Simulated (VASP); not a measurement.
Set up this calculation in VASP 6.6.1, as the native input.

- Task: single point
- Functional: PBE
- Potentials or basis: VASP PAW PBE potentials, release 64 (Hf_pv, O)
- Cutoff: 520 eV
- k mesh: 1 × 1 × 1, shifted
- Occupations: fermi-dirac, width 0.01 eV
- Spin: no spin polarisation
- Dipole correction: no
- Further INCAR settings: ALGO = Normal; EDIFF = 1e-06; NBANDS = 109

The structure of Hf8O17 (a cell with a defect) lies in POSCAR:

```
Hf8O17
1.0
   -0.8928957600      5.2118650200      5.2772089100
    4.2682157100      0.0000000000      5.2721038500
    5.1611114700      5.2118650200     -0.0051050600
Hf O
8 17
Direct
    0.4634730095      0.2629144746      0.0008440806
    0.9519660950      0.7482024390      0.5253449962
    0.0240065867      0.7767290761      0.9408558917
    0.5235148198      0.2718222718      0.4404096066
    0.0666097908      0.2236477218      0.4951551415
    0.5648710109      0.7366549705      0.9811515682
    0.5054611121      0.7134481777      0.5492137459
    1.0044695395      0.2266575550      0.0559781081
    0.1438950476      0.8385569892      0.6069973844
    0.6457172624      0.3435307380      0.1019805358
    0.1205721843      0.4141440261      0.1329896395
    0.6182032941      0.9103772775      0.6343669423
    0.3812365858      0.6543858365      0.8826919647
    0.8796954098      0.1483923305      0.3867205420
    0.4044746075      0.0780444126      0.3630222453
    0.9081620896      0.5807897583      0.8626719524
    0.3210847742      0.0377040543      0.0299939650
    0.8096151659      0.5058299663      0.5665908510
    0.0488254695      0.1134989923      0.8126598112
    0.5592792245      0.6176436230      0.2961042098
    0.2053043084      0.4493557083      0.4728024704
    0.7116215647      0.9728245081      0.9309384339
    0.4617460531      0.3794929543      0.6898353822
    0.8557556800      0.8605715869      0.2366820516
    0.0782863456      0.8413324492      0.1834347455
```

One way to write it, as run:

INCAR

```
SYSTEM = Hf8O17
ALGO = Normal
EDIFF = 1E-6
ENCUT = 520
GGA = PE
GGA_COMPAT = .False.
ISIF = 2
ISMEAR = -1
LASPH = .True.
LCHARG = .False.
LREAL = .False.
LWAVE = .False.
NBANDS = 109
NELM = 120
PREC = Accurate
SIGMA = 0.01
```

KPOINTS

```
Automatic mesh
0
Gamma
  1 1 1
  0.25 0.25 0.25
```

Potentials or basis: VASP PAW PBE potentials, release 64 (Hf_pv, O).

Launch:

```bash
$ cat potpaw_PBE.64/Hf_pv/POTCAR potpaw_PBE.64/O/POTCAR > POTCAR
$ mpirun -np 1 vasp_std > vasp.out
```

It gave:

```
Pressure               : -1.3 GPa
Largest force          : 0.235 eV/Å
Band gap on the k mesh : 3.75 eV
```

Caveat: the k points lie up to 0.55 Å⁻¹ apart; spin-orbit coupling is left out, which moves the levels of the heavy elements.

It took 110 s on 1 thread of Intel(R) Xeon(R) Platinum 8488C (Sapphire Rapids), on a shared host, peak memory 0.39 GiB.
